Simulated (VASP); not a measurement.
# BiClO (P4/nmm) in VASP: single point with PBEsol

Aim: the single point of BiClO with PBEsol.

Everything below comes from runs of VASP 6.6.1. Logs are shortened: lines on timing, memory, paths and dates and some standing lists are left out, and cuts for length are marked.

## Step 1: The cell of the first run

It takes space group P4/nmm (No. 129, tetragonal). The conventional cell has a = 3.886 Å, b = 3.886 Å, c = 7.349 Å, α = 90.00°, β = 90.00°, γ = 90.00°. Within 3.1 Å of Bi (site symmetry 4mm) lie 4 O at 2.31 Å and 4 Cl at 3.06 Å. Cl (site symmetry 4mm) has 6 Bi at 3.06 to 3.85 Å and 4 O at 3.24 Å and 8 Cl at 3.50 to 3.89 Å within 4.0 Å. Within 3.1 Å of O (site symmetry -4m2) lie 4 Bi at 2.31 Å and 4 O at 2.75 Å.

## Step 2: Single point, PBEsol

INCAR

```
ALGO = Normal
EDIFF = 1E-6
ENCUT = 520
GGA = PS
ISIF = 2
ISMEAR = 0
LASPH = T
LCHARG = F
LREAL = F
LUSENCCL = F
LWAVE = F
NBANDS = 37
NELM = 80
PREC = Accurate
SIGMA = 0.01
```

KPOINTS

```
k-points
0
Gamma
  4 4 2
```

POSCAR

```
BiClO
1.0
    3.8855100000      0.0000000000      0.0000000000
    0.0000000000      3.8855100000      0.0000000000
    0.0000000000      0.0000000000      7.3489000000
Bi Cl O
2 2 2
Direct
    0.5000000000      0.0000000000      0.3290400000
    0.0000000000      0.5000000000      0.6709600000
    0.0000000000      0.5000000000      0.1472000000
    0.5000000000      0.0000000000      0.8528000000
    0.0000000000      0.0000000000      0.5000000000
    0.5000000000      0.5000000000      0.5000000000
```

Potentials or basis: VASP PAW PBE potentials, release 64 (Bi_d, Cl, O).

Launch:

```bash
$ cat potpaw_PBE.64/Bi_d/POTCAR potpaw_PBE.64/Cl/POTCAR potpaw_PBE.64/O/POTCAR > POTCAR
$ mpirun -np 1 vasp_std > vasp.out
```

OUTCAR:

```text
EDIFF = 1E-6
   ENCUT = 520
   GGA = PS
   ISIF = 2
   ISMEAR = 0
   LASPH = T
   LREAL = F
   NELM = 80
   PREC = Accurate

 ion  position               nearest neighbor table
   1  0.500  0.000  0.329-   5 2.31   6 2.31   6 2.31   5 2.31   3 3.06   3 3.06   3 3.06   3 3.06
                             2 3.72   2 3.72   2 3.72   2 3.72
   2  0.000  0.500  0.671-   5 2.31   6 2.31   5 2.31   6 2.31   4 3.06   4 3.06   4 3.06   4 3.06
                             1 3.72   1 3.72   1 3.72   1 3.72
   3  0.000  0.500  0.147-   1 3.06   1 3.06   1 3.06   1 3.06
   4  0.500  0.000  0.853-   2 3.06   2 3.06   2 3.06   2 3.06
   5  0.000  0.000  0.500-   1 2.31   2 2.31   2 2.31   1 2.31
   6  0.500  0.500  0.500-   1 2.31   2 2.31   1 2.31   2 2.31

  LATTYP: Found a simple tetragonal cell.
 ALAT       =     3.8855100000
 C/A-ratio  =     1.8913604649

  Lattice vectors:

 A1 = (   3.8855100000,   0.0000000000,   0.0000000000)
 A2 = (   0.0000000000,   3.8855100000,   0.0000000000)
 A3 = (   0.0000000000,   0.0000000000,   7.3489000000)

Analysis of symmetry for initial positions (statically):
=====================================================================
 Subroutine PRICEL returns:
 Original cell was already a primitive cell.

 Routine SETGRP: Setting up the symmetry group for a
 simple tetragonal supercell.

 Subroutine GETGRP returns: Found 16 space group operations
 (whereof  8 operations were pure point group operations)
 out of a pool of 16 trial point group operations.

The static configuration has the point symmetry D_2d.
 The point group associated with its full space group is D_4h.

Analysis of symmetry for dynamics (positions and initial velocities):
=====================================================================
 Subroutine PRICEL returns:
 Original cell was already a primitive cell.

 Routine SETGRP: Setting up the symmetry group for a
 simple tetragonal supercell.

 Subroutine GETGRP returns: Found 16 space group operations
 (whereof  8 operations were pure point group operations)
 out of a pool of 16 trial point group operations.

The dynamic configuration has the point symmetry D_2d.
 The point group associated with its full space group is D_4h.

 Subroutine INISYM returns: Found 16 space group operations
 (whereof  8 operations are pure point group operations),
 and found     1 'primitive' translations

----------------------------------------------------------------------------------------

                                     Primitive cell

  volume of cell :     110.9477

  direct lattice vectors                    reciprocal lattice vectors
     3.885510000  0.000000000  0.000000000     0.257366472  0.000000000  0.000000000
     0.000000000  3.885510000  0.000000000     0.000000000  0.257366472  0.000000000
     0.000000000  0.000000000  7.348900000     0.000000000  0.000000000  0.136074787

  length of vectors
     3.885510000  3.885510000  7.348900000     0.257366472  0.257366472  0.136074787

  position of ions in fractional coordinates (direct lattice)
     0.500000000  0.000000000  0.329040000
     0.000000000  0.500000000  0.670960000
     0.000000000  0.500000000  0.147200000
     0.500000000  0.000000000  0.852800000
     0.000000000  0.000000000  0.500000000
     0.500000000  0.500000000  0.500000000

  ion indices of the primitive-cell ions
   primitive index   ion index
                 1           1
                 2           2
                 3           3
                 4           4
                 5           5
                 6           6

----------------------------------------------------------------------------------------

 KPOINTS: k-points

Automatic generation of k-mesh.
 Grid dimensions read from file:
 generate k-points for:    4    4    2

 Generating k-lattice:

  Cartesian coordinates                     Fractional coordinates (reciprocal lattice)
     0.064341618  0.000000000  0.000000000     0.250000000  0.000000000  0.000000000
     0.000000000  0.064341618  0.000000000     0.000000000  0.250000000  0.000000000
     0.000000000  0.000000000  0.068037393     0.000000000  0.000000000  0.500000000

  Length of vectors
     0.064341618  0.064341618  0.068037393

  Shift w.r.t. Gamma in fractional coordinates (k-lattice)
     0.000000000  0.000000000  0.000000000

 Subroutine IBZKPT returns following result:
 ===========================================

 Found     12 irreducible k-points:

 Following reciprocal coordinates:
            Coordinates               Weight
  0.000000  0.000000  0.000000      1.000000
  0.250000  0.000000  0.000000      4.000000
  0.500000  0.000000  0.000000      2.000000
  0.250000  0.250000  0.000000      4.000000
  0.500000  0.250000  0.000000      4.000000
  0.500000  0.500000  0.000000      1.000000
  0.000000  0.000000  0.500000      1.000000
  0.250000  0.000000  0.500000      4.000000
  0.500000  0.000000  0.500000      2.000000
  0.250000  0.250000  0.500000      4.000000
  0.500000  0.250000  0.500000      4.000000
  0.500000  0.500000  0.500000      1.000000
   k-points           NKPTS =     12   k-points in BZ     NKDIM =     12   number of bands    NBANDS=     37
   number of dos      NEDOS =    301   number of ions     NIONS =      6
   total plane-waves  NPLWV =  50400
   dimension x,y,z NGX =    30 NGY =   30 NGZ =   56
   dimension x,y,z NGXF=    60 NGYF=   60 NGZF=  112
   ions per type =               2   2   2
   NGX,Y,Z   is equivalent  to a cutoff of  12.84, 12.84, 12.67 a.u.
   NGXF,Y,Z  is equivalent  to a cutoff of  25.67, 25.67, 25.34 a.u.
 SYSTEM =  unknown system
   PREC   = accura    normal or accurate (medium, high low for compatibility)
   ISTART =      0    job   : 0-new  1-cont  2-samecut
   ICHARG =      2    charge: 1-file 2-atom 10-const
   ISPIN  =      1    spin polarized calculation?
   LNONCOLLINEAR =      F non collinear calculations
   LSORBIT =      F    spin-orbit coupling
   LASPH  =      T    aspherical Exc in radial PAW
   ENCUT  =  520.0 eV  38.22 Ry    6.18 a.u.   7.22  7.22 13.66*2*pi/ulx,y,z
   NELM   =     80;   NELMIN=  2; NELMDL= -5     # of ELM steps
   EDIFF  = 0.1E-05   stopping-criterion for ELM
   LREAL  =      F    real-space projection
   EDIFFG = 0.1E-04   stopping-criterion for IOM
   NSW    =      0    number of steps for IOM
   IBRION =     -1    ionic relax: 0-MD 1-quasi-New 2-CG
   NFREE  =      0    steps in history (QN), initial steepest desc. (CG)
   ISIF   =      2    stress and relaxation
   ISYM   =      2    0-nonsym 1-usesym 2-fastsym
   POTIM  = 0.5000    time-step for ionic-motion
   TEBEG  =    0.0;   TEEND  =   0.0 temperature during run
   PSTRESS=    0.0 pullay stress
   NELECT =      56.0000    total number of electrons
   NUPDOWN=      -1.0000    fix difference up-down
   EMIN   =  10.00;   EMAX   =-10.00  energy-range for DOS
   EFERMI =   0.00;   METHOD = LEGACY
   ISMEAR =     0;   SIGMA  =   0.01  broadening in eV -4-tet -1-fermi 0-gaus
   EFERMI_NEDOS =   21; number of points for ismear=-14 and -15
   IALGO  =     38    algorithm
   IMIX   =      4    mixing-type and parameters
     AMIX     =   0.40;   BMIX     =  1.00
     AMIX_MAG =   1.60;   BMIX_MAG =  1.00
  volume/ion in A,a.u.               =      18.49       124.79
  Fermi-wavevector in a.u.,A,eV,Ry     =   1.303461  2.463184 23.116442  1.699011
  Thomas-Fermi vector in A             =   2.434462
   LORBIT       =      0    0 simple, 1 ext, 2 COOP (PROOUT), +10 PAW based schemes
   GGA     = PS    functional components
   LHFCALC =     F    Hartree Fock is set to
   AEXX    =    0.0000 exact exchange contribution
   IVDW    =     0    specifies the selected vdW correction
   LEPSILON=     F    determine dielectric tensor
   LRPA    =     F    only Hartree local field effects (RPA)
 non-spin polarized calculation
 Gauss-broadening in eV      SIGMA  =   0.01
  energy-cutoff  :      520.00
  volume of cell :      110.95
 maximum number of plane-waves:      3008
 NGX is ok and might be reduce to    30
   NGX = 15   NGY = 15   NGZ = 27

 number of electron      55.9999991 magnetization

 Free energy of the ion-electron system (eV)
  ---------------------------------------------------
  ext. energy  EPLUGINS =         0.00000000
  ---------------------------------------------------
  free energy    TOTEN  =       -30.86035670 eV

  energy without entropy =      -30.86035670  energy(sigma->0) =      -30.86035670

 E-fermi :   4.7285     XC(G=0): -10.5506

 val. band max:        4.6089775051   @ k =   0.5000   0.0000   0.5000
 cond. band min:       7.2130600447   @ k =   0.0000   0.0000   0.5000
 fundamental gap:      2.6040825396
 Fermi energy:         4.7285393979

 k-point     1 :       0.0000    0.0000    0.0000
  band No.  band energies     occupation
      1     -17.1752      2.00000
      2     -16.9689      2.00000
      3     -16.9689      2.00000
      4     -16.9618      2.00000
      5     -16.9586      2.00000
      6     -16.9233      2.00000
[... 29 lines left out ...]
     36      13.8157      0.00000
     37      13.9931      0.00000

 k-point     2 :       0.2500    0.0000    0.0000
  band No.  band energies     occupation
      1     -17.1570      2.00000
      2     -16.9877      2.00000
      3     -16.9656      2.00000
      4     -16.9635      2.00000
      5     -16.9384      2.00000
      6     -16.9332      2.00000
[... 29 lines left out ...]
     36      14.0958      0.00000
     37      14.7129      0.00000

 k-point     3 :       0.5000    0.0000    0.0000
  band No.  band energies     occupation
      1     -17.1040      2.00000
      2     -17.1040      2.00000
      3     -16.9511      2.00000
      4     -16.9511      2.00000
      5     -16.9508      2.00000
      6     -16.9508      2.00000
[... 29 lines left out ...]
     36      14.2774      0.00000
     37      14.5155      0.00000
[... 281 lines left out ...]
 k-point    11 :       0.5000    0.2500    0.5000
  band No.  band energies     occupation
      1     -17.1347      2.00000
      2     -17.1347      2.00000
      3     -16.9402      2.00000
      4     -16.9402      2.00000
      5     -16.9234      2.00000
      6     -16.9234      2.00000
[... 29 lines left out ...]
     36      14.5818      0.00000
     37      15.7174      0.00000

 k-point    12 :       0.5000    0.5000    0.5000
  band No.  band energies     occupation
      1     -17.1665      2.00000
      2     -17.1665      2.00000
      3     -16.9430      2.00000
      4     -16.9430      2.00000
      5     -16.8952      2.00000
      6     -16.8952      2.00000
[... 29 lines left out ...]
     36      15.3332      0.00000
     37      15.6741      0.00000

------------------------ aborting loop because EDIFF is reached ----------------------------------------

  FORCE on cell =-STRESS in cart. coord.  units (eV):
  Direction    XX          YY          ZZ          XY          YZ          ZX
  --------------------------------------------------------------------------------------
  -------------------------------------------------------------------------------------
  Total       -0.1503150     -0.1503150      0.0543078      0.0000000      0.0000000      0.0000000
  in kB       -2.1706728     -2.1706728      0.7842494      0.0000000      0.0000000      0.0000000
  external PRESSURE =      -1.1856987 kB  Pullay stress =       0.0000000 kB

 VOLUME and BASIS-vectors are now :
 -----------------------------------------------------------------------------
  energy-cutoff  :      520.00
  volume of cell :      110.95
      direct lattice vectors                 reciprocal lattice vectors
     3.885510000  0.000000000  0.000000000     0.257366472  0.000000000  0.000000000
     0.000000000  3.885510000  0.000000000     0.000000000  0.257366472  0.000000000
     0.000000000  0.000000000  7.348900000     0.000000000  0.000000000  0.136074787

 POSITION                                       TOTAL-FORCE (eV/Angst)
 -----------------------------------------------------------------------------------
      1.94276      0.00000      2.41808         0.000000     -0.000000     -0.149783
      0.00000      1.94276      4.93082         0.000000     -0.000000      0.149783
      0.00000      1.94276      1.08176         0.000000      0.000000      0.071149
      1.94276      0.00000      6.26714         0.000000      0.000000     -0.071149
      0.00000      0.00000      3.67445         0.000000     -0.000000      0.000000
      1.94276      1.94276      3.67445         0.000000      0.000000      0.000000
 -----------------------------------------------------------------------------------
    total drift:                                0.000000      0.000000      0.000000

  FREE ENERGIE OF THE ION-ELECTRON SYSTEM (eV)
  ---------------------------------------------------
  free  energy   TOTEN  =       -30.8603567020 eV

  energy  without entropy=      -30.8603567020  energy(sigma->0) =      -30.86035670
```

Run time: 48 s. Hardware: 1 × NVIDIA H100 80GB with 1 thread of Intel Xeon Platinum 8481C at 2.70GHz (Sapphire Rapids), shared host; peak memory 1.2 GiB.

What came out:

* Free energy: -30.8604 eV
* Pressure: -0.1 GPa
* Largest force: 0.150 eV/Å
* Band gap on the k mesh: 2.60 eV, indirect (least direct gap 2.91 eV)

Forces in eV/Å, atoms in the order of the input:
```
Bi   0.000  0.000 -0.150
Bi   0.000  0.000  0.150
Cl   0.000  0.000  0.071
Cl   0.000  0.000 -0.071
O    0.000  0.000  0.000
O    0.000  0.000  0.000
```

Stress tensor (GPa, compression positive):
```
-0.22  0.00  0.00
 0.00 -0.22  0.00
 0.00  0.00  0.08
```

Caveat: the k points lie up to 0.43 Å⁻¹ apart; the PAW data sets were made with another functional, which shifts forces and pressure a little; spin-orbit coupling is left out, which moves the levels of the heavy elements.
